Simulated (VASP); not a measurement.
# Sn2Pt: free energy less that at the narrowest width against gaussian width σ, fitted and tested on a withheld row

The database entry behind the starting cell differs from later determinations by our own check (0.1 to 0.3 % short, probably kX units), so it need not match the best structure at ambient conditions.

System: Sn2Pt, 2 Sn and 1 Pt in the cell. From the study “Sn2Pt: convergence with the smearing and SCF solver”.

Method: convergence of PBEsol results with the smearing; plane waves and PAW (VASP 6.6.1). No setting beats the 19 s of ALGO = Normal by a fifth or more; the slowest converged run is IMIX = 1, AMIX = 0.2, at 41 s. On a shared host such times are rough.

One cell and one 5×5×5 mesh.

The table, with one value held back:

| Gaussian width σ (eV) | free energy less that at the narrowest width (meV/atom) |
| --- | --- |
| 0.01 | 0.00 |
| 0.05 | -0.81 |
| 0.1 | -2.64 |
| 0.2 | ? |
| 0.5 | -29.28 |

Fit the rows given and predict the free energy less that at the narrowest width at gaussian width σ = 0.2 eV.

**Law.** In a metal whose density of states N is smooth at the Fermi level, smearing lowers the free energy by N σ²/4; the slope and curvature of N add a term in σ⁴, so the fit is a parabola in s = σ². In symbols, F = c0 + c1 s + c2 s², with free energy less that at the narrowest width in meV/atom.

**Fit.** Least squares on 4 rows gives c0 = -0.046519, c1 = -267.826 and c2 = 603.569.

| Gaussian width σ (eV) | s | computed | fit | computed − fit |
| --- | --- | --- | --- | --- |
| 0.01 | 1.000e-4 | 0.00 | -0.073 | 0.073 |
| 0.05 | 0.0025 | -0.81 | -0.712 | -0.098 |
| 0.1 | 0.01 | -2.64 | -2.664 | 0.024 |
| 0.5 | 0.25 | -29.28 | -29.280 | 0.000 |

The linear term gives N = 1.1 states per eV and atom, an average over the width; on a finite mesh the narrowest widths see single levels, not a smooth N.

**Prediction.** At gaussian width σ = 0.2 eV, s = 0.04, so the law predicts -9.794 meV/atom. The computed value is -6.99 meV/atom, 2.804 above the prediction (28.6 % of it). The row lies between fitted rows, so this is an interpolation.

So the prediction fails: the law follows the fitted rows but not this one.

Measured cost of this study's runs, whether or not they are used above (VASP, SCF, PBEsol, Sn2Pt, 3 atoms, k-mesh 5×5×5, cutoff 400 eV): 11 runs, 19 to 22 s each, on 4 MPI ranks of AMD EPYC 7R43 (Zen 3), shared host.

[Hosts, paths, dates, database ids (printed as entryN), source tags and the programs' standing remarks are cut or masked in the printed files.]

[A measured line is paired with the nearest computed mode of its activity, which favours agreement.]

[In band tables of VASP the shares of atoms and orbitals are scaled to a sum of 1 inside the atoms' spheres.]
